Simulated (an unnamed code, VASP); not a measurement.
## Two plane-wave programs on Si

```xyz
1
Lattice="2.5270 0.0000 0.0000 -1.2635 2.1884 0.0000 0.0000 0.0000 2.3730" Properties=species:S:1:pos:R:3 pbc="T T T"
Si    0.0000    0.0000    0.0000
```

Alike in both runs: task single point; functional PBEsol; k mesh 15 × 15 × 14; occupations fermi-dirac, width 0.15 eV; no spin polarisation.

|  | VASP | unnamed code |
| --- | --- | --- |
| version | VASP 6.6.1 | unnamed code |
| potentials or method | VASP PAW PBE potentials, release 64 (Si), cutoff 500 eV | plane waves, PAW |
| valence electrons in the cell | 4 | 4 |

|  | VASP | unnamed code | unnamed code less VASP |
| --- | --- | --- | --- |
| pressure (GPa) | 18.1 | 17.9 | -0.23 |
| traceless stress, the component that is largest in VASP (GPa) | -0.55 | -0.62 | -0.075 |

VASP's potentials were made for PBE, not for PBEsol.
